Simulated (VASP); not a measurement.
# TeAs in VASP: notebook

Runs on TeAs. Level: PBEsol. Tasks: single point.

Everything below comes from runs of VASP 6.6.1. Logs are shortened: lines on timing, memory, paths and dates and some standing lists are left out, and cuts for length are marked.

### Step 1. The cell of the first run

It takes space group I4/mmm (No. 139, tetragonal). Conventional cell: a = 4.029 Å, b = 4.029 Å, c = 5.935 Å, α = 90.00°, β = 90.00°, γ = 90.00°. Within 3.8 Å of Te (site symmetry 4/mmm) lie 6 As at 2.85 to 2.97 Å. Within 3.8 Å of As (site symmetry 4/mmm) lie 6 Te at 2.85 to 2.97 Å.

### Step 2. Single point, PBEsol (strain -0.040 along x and y, +0.000 along z)

The input, INCAR:

```
SYSTEM = TeAs
ALGO = Normal ; EDIFF = 1E-6
ENCUT = 500 ; GGA = PS
GGA_COMPAT = .False. ; ISIF = 2
ISMEAR = 0 ; LASPH = .True.
LCHARG = .True. ; LELF = .True.
LREAL = .False. ; LVHAR = .True.
LWAVE = .False. ; NBANDS = 12
NELM = 120 ; PREC = Accurate
SIGMA = 0.15
```

The input, KPOINTS:

```
k-points
0
Gamma
  14 14 14
  0 0 0
```

The input, POSCAR:

```
TeAs
1.0
    0.0000000000      2.8489603200      2.9676670000
    2.8489603200      0.0000000000      2.9676670000
    2.8489603200      2.8489603200      0.0000000000
Te As
1 1
Direct
    0.5000000000      0.5000000000      0.5000000000
    0.0000000000      0.0000000000      0.0000000000
```

Potentials or basis: VASP PAW PBE potentials, release 64 (Te, As).

Run with:

```sh
cat potpaw_PBE.64/Te/POTCAR potpaw_PBE.64/As/POTCAR > POTCAR
mpirun -np 1 vasp_std > vasp.out
```

OUTCAR:

```text
SYSTEM = TeAs
   EDIFF = 1E-6
   ENCUT = 500
   GGA = PS
   ISIF = 2
   ISMEAR = 0
   LASPH = .True.
   LREAL = .False.
   NELM = 120
   PREC = Accurate

 ion  position               nearest neighbor table
   1  0.500  0.500  0.500-   2 2.85   2 2.85   2 2.85   2 2.85   2 2.97   2 2.97
   2  0.000  0.000  0.000-   1 2.85   1 2.85   1 2.85   1 2.85   1 2.97   1 2.97

  LATTYP: Found a body centered tetragonal cell.
 ALAT       =     4.0290383232
 C/A-ratio  =     1.4731391275

  Lattice vectors:

 A1 = (  -2.8489603200,   0.0000000000,   2.9676670000)
 A2 = (   2.8489603200,   0.0000000000,   2.9676670000)
 A3 = (   0.0000000000,   2.8489603200,  -2.9676670000)

Analysis of symmetry for initial positions (statically):
=====================================================================
 Subroutine PRICEL returns:
 Original cell was already a primitive cell.

 Routine SETGRP: Setting up the symmetry group for a
 body centered tetragonal supercell.

 Subroutine GETGRP returns: Found 16 space group operations
 (whereof 16 operations were pure point group operations)
 out of a pool of 16 trial point group operations.

The static configuration has the point symmetry D_4h.

Analysis of symmetry for dynamics (positions and initial velocities):
=====================================================================
 Subroutine PRICEL returns:
 Original cell was already a primitive cell.

 Routine SETGRP: Setting up the symmetry group for a
 body centered tetragonal supercell.

 Subroutine GETGRP returns: Found 16 space group operations
 (whereof 16 operations were pure point group operations)
 out of a pool of 16 trial point group operations.

The dynamic configuration has the point symmetry D_4h.

 Subroutine INISYM returns: Found 16 space group operations
 (whereof 16 operations are pure point group operations),
 and found     1 'primitive' translations

----------------------------------------------------------------------------------------

                                     Primitive cell

  volume of cell :      48.1746

  direct lattice vectors                    reciprocal lattice vectors
     0.000000000  2.848960320  2.967667000    -0.175502620  0.175502620  0.168482515
     2.848960320  0.000000000  2.967667000     0.175502620 -0.175502620  0.168482515
     2.848960320  2.848960320  0.000000000     0.175502620  0.175502620 -0.168482515

  length of vectors
     4.113833046  4.113833046  4.029038323     0.299981161  0.299981161  0.299981161

[... 89 lines left out ...]
   TEBEG  =    0.0;   TEEND  =   0.0 temperature during run
   PSTRESS=    0.0 pullay stress
   NELECT =      11.0000    total number of electrons
   NUPDOWN=      -1.0000    fix difference up-down
   EMIN   =  10.00;   EMAX   =-10.00  energy-range for DOS
   EFERMI =   0.00;   METHOD = LEGACY
   ISMEAR =     0;   SIGMA  =   0.15  broadening in eV -4-tet -1-fermi 0-gaus
   EFERMI_NEDOS =   21; number of points for ismear=-14 and -15
   IALGO  =     38    algorithm
   IMIX   =      4    mixing-type and parameters
     AMIX     =   0.40;   BMIX     =  1.00
     AMIX_MAG =   1.60;   BMIX_MAG =  1.00
  volume/ion in A,a.u.               =      24.09       162.55
  Fermi-wavevector in a.u.,A,eV,Ry     =   1.000614  1.890886 13.622528  1.001228
  Thomas-Fermi vector in A             =   2.132982
   LORBIT       =      0    0 simple, 1 ext, 2 COOP (PROOUT), +10 PAW based schemes
   GGA     = PS    functional components
   LHFCALC =     F    Hartree Fock is set to
   AEXX    =    0.0000 exact exchange contribution
   IVDW    =     0    specifies the selected vdW correction
   LEPSILON=     F    determine dielectric tensor
   LRPA    =     F    only Hartree local field effects (RPA)
 non-spin polarized calculation
 Gauss-broadening in eV      SIGMA  =   0.15
  energy-cutoff  :      500.00
  volume of cell :       48.17
 maximum number of plane-waves:      1259
   NGX = 15   NGY = 15   NGZ = 15

 number of electron      10.9999999 magnetization

 Free energy of the ion-electron system (eV)
  ---------------------------------------------------
  ext. energy  EPLUGINS =         0.00000000
  ---------------------------------------------------
  free energy    TOTEN  =        -8.46592240 eV

  energy without entropy =       -8.45627360  energy(sigma->0) =       -8.46109800

 E-fermi :   7.2896     XC(G=0): -10.2673

 val. band max:        7.2863814969   @ k =  -0.2857   0.1429   0.0714
 cond. band min:       7.3116179036   @ k =   0.3571   0.2143   0.1429
 fundamental gap:      0.0252364066
 Fermi energy:         7.2895658293

 k-point     1 :       0.0000    0.0000    0.0000
  band No.  band energies     occupation
      1      -7.6099      2.00000
      2       0.7120      2.00000
      3       4.2979      2.00000
      4       4.2979      2.00000
      5       4.9955      2.00000
      6       9.0332      0.00000
      7      10.2296      0.00000
      8      10.2296      0.00000
      9      11.7700      0.00000
     10      12.1830      0.00000
     11      12.1830      0.00000
     12      13.8124      0.00000
[... 331 lines left out ...]
 k-point    24 :       0.2857    0.1429    0.0000
  band No.  band energies     occupation
      1      -6.7990      2.00000
      2      -1.2737      2.00000
      3       3.6714      2.00000
      4       3.8948      2.00000
      5       4.7684      2.00000
      6       7.5544      0.01252
      7       9.7190      0.00000
      8       9.9479      0.00000
      9      10.9515      0.00000
     10      14.3630      0.00000
     11      14.6009      0.00000
     12      16.4773      0.00000

 [... further k-points ...]

------------------------ aborting loop because EDIFF is reached ----------------------------------------

  FORCE on cell =-STRESS in cart. coord.  units (eV):
  Direction    XX          YY          ZZ          XY          YZ          ZX
  --------------------------------------------------------------------------------------
  -------------------------------------------------------------------------------------
  Total        1.5523455      1.5523455     -0.2056506      0.0000000      0.0000000     -0.0000000
  in kB       51.6274877     51.6274877     -6.8394716      0.0000000      0.0000000     -0.0000000
  external PRESSURE =      32.1385012 kB  Pullay stress =       0.0000000 kB

 VOLUME and BASIS-vectors are now :
 -----------------------------------------------------------------------------
  energy-cutoff  :      500.00
  volume of cell :       48.17
      direct lattice vectors                 reciprocal lattice vectors
     0.000000000  2.848960320  2.967667000    -0.175502620  0.175502620  0.168482515
     2.848960320  0.000000000  2.967667000     0.175502620 -0.175502620  0.168482515
     2.848960320  2.848960320  0.000000000     0.175502620  0.175502620 -0.168482515

 POSITION                                       TOTAL-FORCE (eV/Angst)
 -----------------------------------------------------------------------------------
      2.84896      2.84896      2.96767         0.000000      0.000000     -0.000000
      0.00000      0.00000      0.00000         0.000000     -0.000000      0.000000
 -----------------------------------------------------------------------------------
    total drift:                               -0.000000     -0.000000      0.000000

  FREE ENERGIE OF THE ION-ELECTRON SYSTEM (eV)
  ---------------------------------------------------
  free  energy   TOTEN  =        -8.4659224044 eV

  energy  without entropy=       -8.4562736025  energy(sigma->0) =       -8.46109800
```

OSZICAR:

```text
N       E                     dE             d eps       ncg     rms          rms(c)
DAV:   1     0.280142644589E+02    0.28014E+02   -0.41966E+03  5856   0.706E+02
DAV:   2    -0.693085857810E+01   -0.34945E+02   -0.33218E+02  7980   0.113E+02
DAV:   3    -0.848030527443E+01   -0.15494E+01   -0.15389E+01  7348   0.232E+01
DAV:   4    -0.849440361706E+01   -0.14098E-01   -0.14096E-01  6800   0.272E+00
DAV:   5    -0.849461334326E+01   -0.20973E-03   -0.20973E-03  7276   0.347E-01    0.917E+00
DAV:   6    -0.846779773812E+01    0.26816E-01   -0.88118E-02  6612   0.112E+00    0.552E+00
DAV:   7    -0.846663788126E+01    0.11599E-02   -0.26732E-02  7024   0.738E-01    0.967E-01
DAV:   8    -0.846590080173E+01    0.73708E-03   -0.60700E-03  6460   0.369E-01    0.182E-01
DAV:   9    -0.846592289898E+01   -0.22097E-04   -0.38558E-04  7172   0.131E-01    0.447E-02
DAV:  10    -0.846592240442E+01    0.49456E-06   -0.78332E-06  7016   0.196E-02
   1 F= -.84659224E+01 E0= -.84610980E+01  d E =-.964880E-02
```

Wall time 47 s (1 thread of Intel Xeon 8481C, shared host); peak memory 0.29 GiB.

What came out:

```
Free energy            : -8.4659 eV
Pressure               : 3.2 GPa
Band gap on the k mesh : zero (an odd number of electrons rules out a gap without spin polarisation)
```

Caveat: the cell differs from its parent crystal (strain -0.040 along x and y, +0.000 along z); the stress differs along the axes, from -1 to 5 GPa; the PAW data sets were made with another functional, which shifts forces and pressure a little; spin-orbit coupling is left out, which moves the levels of the heavy elements; an odd number of electrons without spin polarisation forces a metal; a magnetic or distorted state may lie lower.

### Step 3. Single point, PBEsol (strain +0.080 along x and y, +0.080 along z)

The input, INCAR:

```
SYSTEM = TeAs
  PREC = Accurate
  ENCUT = 500
  EDIFF = 1E-6
  ISMEAR = 0
  SIGMA = 0.15
  LREAL = .FALSE.
  LASPH = .TRUE.
  NELM = 120
  ALGO = Normal
  ISIF = 2
  LWAVE = .FALSE.
  LCHARG = .FALSE.
  GGA = PS
  NBANDS = 12
  GGA_COMPAT = .FALSE.
```

The input, KPOINTS:

```
Automatic mesh
0
G
  14 14 14
  0 0 0
```

The input, POSCAR:

```
TeAs
1.0
    0.0000000000      3.2050803600      3.2050803600
    3.2050803600      0.0000000000      3.2050803600
    3.2050803600      3.2050803600      0.0000000000
Te As
1 1
Direct
    0.5000000000      0.5000000000      0.5000000000
    0.0000000000      0.0000000000      0.0000000000
```

Potentials or basis: VASP PAW PBE potentials, release 64 (Te, As).

Run with:

```sh
cat potpaw_PBE.64/Te/POTCAR potpaw_PBE.64/As/POTCAR > POTCAR
mpirun -np 1 vasp_std > vasp.out
```

OUTCAR:

```text
SYSTEM = TeAs
   PREC = Accurate
   ENCUT = 500
   EDIFF = 1E-6
   ISMEAR = 0
   LREAL = .FALSE.
   LASPH = .TRUE.
   NELM = 120
   ISIF = 2
   GGA = PS

 ion  position               nearest neighbor table
   1  0.500  0.500  0.500-   2 3.21   2 3.21   2 3.21   2 3.21   2 3.21   2 3.21
   2  0.000  0.000  0.000-   1 3.21   1 3.21   1 3.21   1 3.21   1 3.21   1 3.21

  LATTYP: Found a face centered cubic cell.
 ALAT       =     6.4101607200

  Lattice vectors:

 A1 = (   0.0000000000,   3.2050803600,   3.2050803600)
 A2 = (   3.2050803600,   0.0000000000,   3.2050803600)
[... 547 lines left out ...]

  FORCE on cell =-STRESS in cart. coord.  units (eV):
  Direction    XX          YY          ZZ          XY          YZ          ZX
  --------------------------------------------------------------------------------------
  -------------------------------------------------------------------------------------
  Total       -4.2972804     -4.2972804     -4.2972804      0.0000000      0.0000000      0.0000000
  in kB     -104.5580581   -104.5580581   -104.5580581      0.0000000      0.0000000      0.0000000
  external PRESSURE =    -104.5580581 kB  Pullay stress =       0.0000000 kB

 VOLUME and BASIS-vectors are now :
 -----------------------------------------------------------------------------
  energy-cutoff  :      500.00
  volume of cell :       65.85
      direct lattice vectors                 reciprocal lattice vectors
     0.000000000  3.205080360  3.205080360    -0.156002329  0.156002329  0.156002329
     3.205080360  0.000000000  3.205080360     0.156002329 -0.156002329  0.156002329
     3.205080360  3.205080360  0.000000000     0.156002329  0.156002329 -0.156002329

 POSITION                                       TOTAL-FORCE (eV/Angst)
 -----------------------------------------------------------------------------------
      3.20508      3.20508      3.20508        -0.000000      0.000000     -0.000000
      0.00000      0.00000      0.00000         0.000000     -0.000000      0.000000
 -----------------------------------------------------------------------------------
    total drift:                                0.000000      0.000000      0.000000

  FREE ENERGIE OF THE ION-ELECTRON SYSTEM (eV)
  ---------------------------------------------------
  free  energy   TOTEN  =        -7.8368166317 eV

  energy  without entropy=       -7.8203283421  energy(sigma->0) =       -7.82857249
```

It took 32 s on 1 thread of Intel Xeon (Emerald Rapids), shared host; peak memory 0.26 GiB.

What came out:

```
Free energy            : -7.8368 eV
Pressure               : -10.5 GPa
Band gap on the k mesh : zero (an odd number of electrons rules out a gap without spin polarisation)
```

Caveat: the cell differs from its parent crystal (strain +0.080 along x and y, +0.080 along z); the cell stands under tension; the PAW data sets were made with another functional, which shifts forces and pressure a little; spin-orbit coupling is left out, which moves the levels of the heavy elements; an odd number of electrons without spin polarisation forces a metal; a magnetic or distorted state may lie lower.

### Step 4. Single point, PBEsol (strain +0.040 along x and y, +0.040 along z)

The input, INCAR:

```
SYSTEM = TeAs
ALGO     = Normal         ! electronic algorithm
EDIFF    = 1E-6           ! SCF threshold, eV
ENCUT    = 500            ! plane-wave cutoff, eV
GGA      = PS             ! functional
GGA_COMPAT= .FALSE.      
ISIF     = 2              ! what is computed and relaxed
ISMEAR   = 0              ! smearing method
LASPH    = .TRUE.         ! aspherical terms in the spheres
LCHARG   = .FALSE.        ! write CHGCAR
LREAL    = .FALSE.        ! projectors in reciprocal space
LWAVE    = .FALSE.        ! write WAVECAR
NBANDS   = 12             ! bands
NELM     = 120            ! most SCF steps
PREC     = Accurate       ! precision mode
SIGMA    = 0.15           ! smearing width, eV
```

The input, KPOINTS:

```
k-points
0
G
  14 14 14
  0 0 0
```

The input, POSCAR:

```
TeAs
1.0
    0.0000000000      3.0863736800      3.0863736800
    3.0863736800      0.0000000000      3.0863736800
    3.0863736800      3.0863736800      0.0000000000
Te As
1 1
Direct
    0.5000000000      0.5000000000      0.5000000000
    0.0000000000      0.0000000000      0.0000000000
```

Potentials or basis: VASP PAW PBE potentials, release 64 (Te, As).

Run with:

```sh
cat potpaw_PBE.64/Te/POTCAR potpaw_PBE.64/As/POTCAR > POTCAR
mpirun -np 1 vasp_std > vasp.out
```

OUTCAR:

```text
SYSTEM = TeAs
   EDIFF = 1E-6
   ENCUT = 500
   GGA = PS
   ISIF = 2
   ISMEAR = 0
   LASPH = .TRUE.
   LREAL = .FALSE.
   NELM = 120
   PREC = Accurate

 ion  position               nearest neighbor table
   1  0.500  0.500  0.500-   2 3.09   2 3.09   2 3.09   2 3.09   2 3.09   2 3.09
   2  0.000  0.000  0.000-   1 3.09   1 3.09   1 3.09   1 3.09   1 3.09   1 3.09

  LATTYP: Found a face centered cubic cell.
 ALAT       =     6.1727473600

  Lattice vectors:

[... 548 lines left out ...]

  FORCE on cell =-STRESS in cart. coord.  units (eV):
  Direction    XX          YY          ZZ          XY          YZ          ZX
  --------------------------------------------------------------------------------------
  -------------------------------------------------------------------------------------
  Total       -2.9343346     -2.9343346     -2.9343346      0.0000000      0.0000000     -0.0000000
  in kB      -79.9548299    -79.9548299    -79.9548299      0.0000000      0.0000000     -0.0000000
  external PRESSURE =     -79.9548299 kB  Pullay stress =       0.0000000 kB

 VOLUME and BASIS-vectors are now :
 -----------------------------------------------------------------------------
  energy-cutoff  :      500.00
  volume of cell :       58.80
      direct lattice vectors                 reciprocal lattice vectors
     0.000000000  3.086373680  3.086373680    -0.162002418  0.162002418  0.162002418
     3.086373680  0.000000000  3.086373680     0.162002418 -0.162002418  0.162002418
     3.086373680  3.086373680  0.000000000     0.162002418  0.162002418 -0.162002418

 POSITION                                       TOTAL-FORCE (eV/Angst)
 -----------------------------------------------------------------------------------
      3.08637      3.08637      3.08637        -0.000000      0.000000      0.000000
      0.00000      0.00000      0.00000         0.000000      0.000000     -0.000000
 -----------------------------------------------------------------------------------
    total drift:                                0.000000     -0.000000     -0.000000

  FREE ENERGIE OF THE ION-ELECTRON SYSTEM (eV)
  ---------------------------------------------------
  free  energy   TOTEN  =        -8.2507502141 eV

  energy  without entropy=       -8.2368675773  energy(sigma->0) =       -8.24380890
```

OSZICAR:

```text
N       E                     dE             d eps       ncg     rms          rms(c)
DAV:   1     0.273506842008E+02    0.27351E+02   -0.40284E+03  2496   0.691E+02
DAV:   2    -0.666493954411E+01   -0.34016E+02   -0.32485E+02  3508   0.106E+02
DAV:   3    -0.824317103100E+01   -0.15782E+01   -0.15614E+01  3172   0.229E+01
DAV:   4    -0.826068406380E+01   -0.17513E-01   -0.17506E-01  2888   0.290E+00
DAV:   5    -0.826098760830E+01   -0.30354E-03   -0.30354E-03  3140   0.388E-01    0.625E+00
DAV:   6    -0.825078961579E+01    0.10198E-01   -0.51200E-02  2792   0.758E-01    0.371E+00
DAV:   7    -0.825066574951E+01    0.12387E-03   -0.11048E-02  2936   0.558E-01    0.973E-01
DAV:   8    -0.825082158641E+01   -0.15584E-03   -0.60787E-04  3028   0.128E-01    0.217E-01
DAV:   9    -0.825075150836E+01    0.70078E-04   -0.19141E-04  2876   0.662E-02    0.695E-02
DAV:  10    -0.825075022867E+01    0.12797E-05   -0.16266E-05  3000   0.189E-02    0.560E-03
DAV:  11    -0.825075021413E+01    0.14540E-07   -0.11075E-06  2128   0.621E-03
   1 F= -.82507502E+01 E0= -.82438089E+01  d E =-.138826E-01
```

stdout:

```text
POSCAR found type information on POSCAR TeAs
 POSCAR found :  2 types and       2 ions
 scaLAPACK will be used
 -----------------------------------------------------------------------------
|                                                                             |
|                                                                             |
|     You enforced a specific xc type in the INCAR file but a different       |
|     I HOPE YOU KNOW WHAT YOU ARE DOING!                                     |
|                                                                             |
 -----------------------------------------------------------------------------

 LDA part: xc-table for (Slater+PW92), standard interpolation
 POSCAR, INCAR and KPOINTS ok, starting setup
 FFT: planning ... GRIDC
 FFT: planning ... GRID_SOFT
 FFT: planning ... GRID
 WAVECAR not read
 entering main loop
```

Run time: 29 s. Hardware: 1 thread of Intel Xeon 8481C, shared host; peak memory 0.23 GiB.

What came out:

- Free energy: -8.2508 eV
- Pressure: -8.0 GPa
- Band gap on the k mesh: zero (an odd number of electrons rules out a gap without spin polarisation)

Caveat: the cell differs from its parent crystal (strain +0.040 along x and y, +0.040 along z); the cell stands under tension; the PAW data sets were made with another functional, which shifts forces and pressure a little; spin-orbit coupling is left out, which moves the levels of the heavy elements; an odd number of electrons without spin polarisation forces a metal; a magnetic or distorted state may lie lower.

### Step 5. The runs side by side

```csv
cell,gap on the mesh (eV),pressure (GPa)
"a = 4.114, b = 4.114, c = 4.029 Å, angles 60.7, 60.7, 58.6°, 2 atoms",none,3.2
"a = 4.533 Å, angles 60.0°, 2 atoms",none,-10.5
"a = 4.365 Å, angles 60.0°, 2 atoms",none,-8.0
```

Alike in all rows: task single point; level PBEsol; potentials or basis VASP PAW PBE potentials, release 64 (Te, As); no spin polarisation; k mesh 14 × 14 × 14; cutoff (eV) 500; smearing gaussian 0.15 eV.

Caveats: the PAW data sets were made with another functional, which shifts forces and pressure a little; spin-orbit coupling is left out, which moves the levels of the heavy elements; an odd number of electrons without spin polarisation forces a metal; a magnetic or distorted state may lie lower; the cell stands under tension (at least some runs); the stress differs along the axes, from -1 to 5 GPa (at least some runs).

Absolute energies hang on the potentials; compare differences alone.

The gap in the log of VASP goes by the Fermi energy; the results here count the filled bands.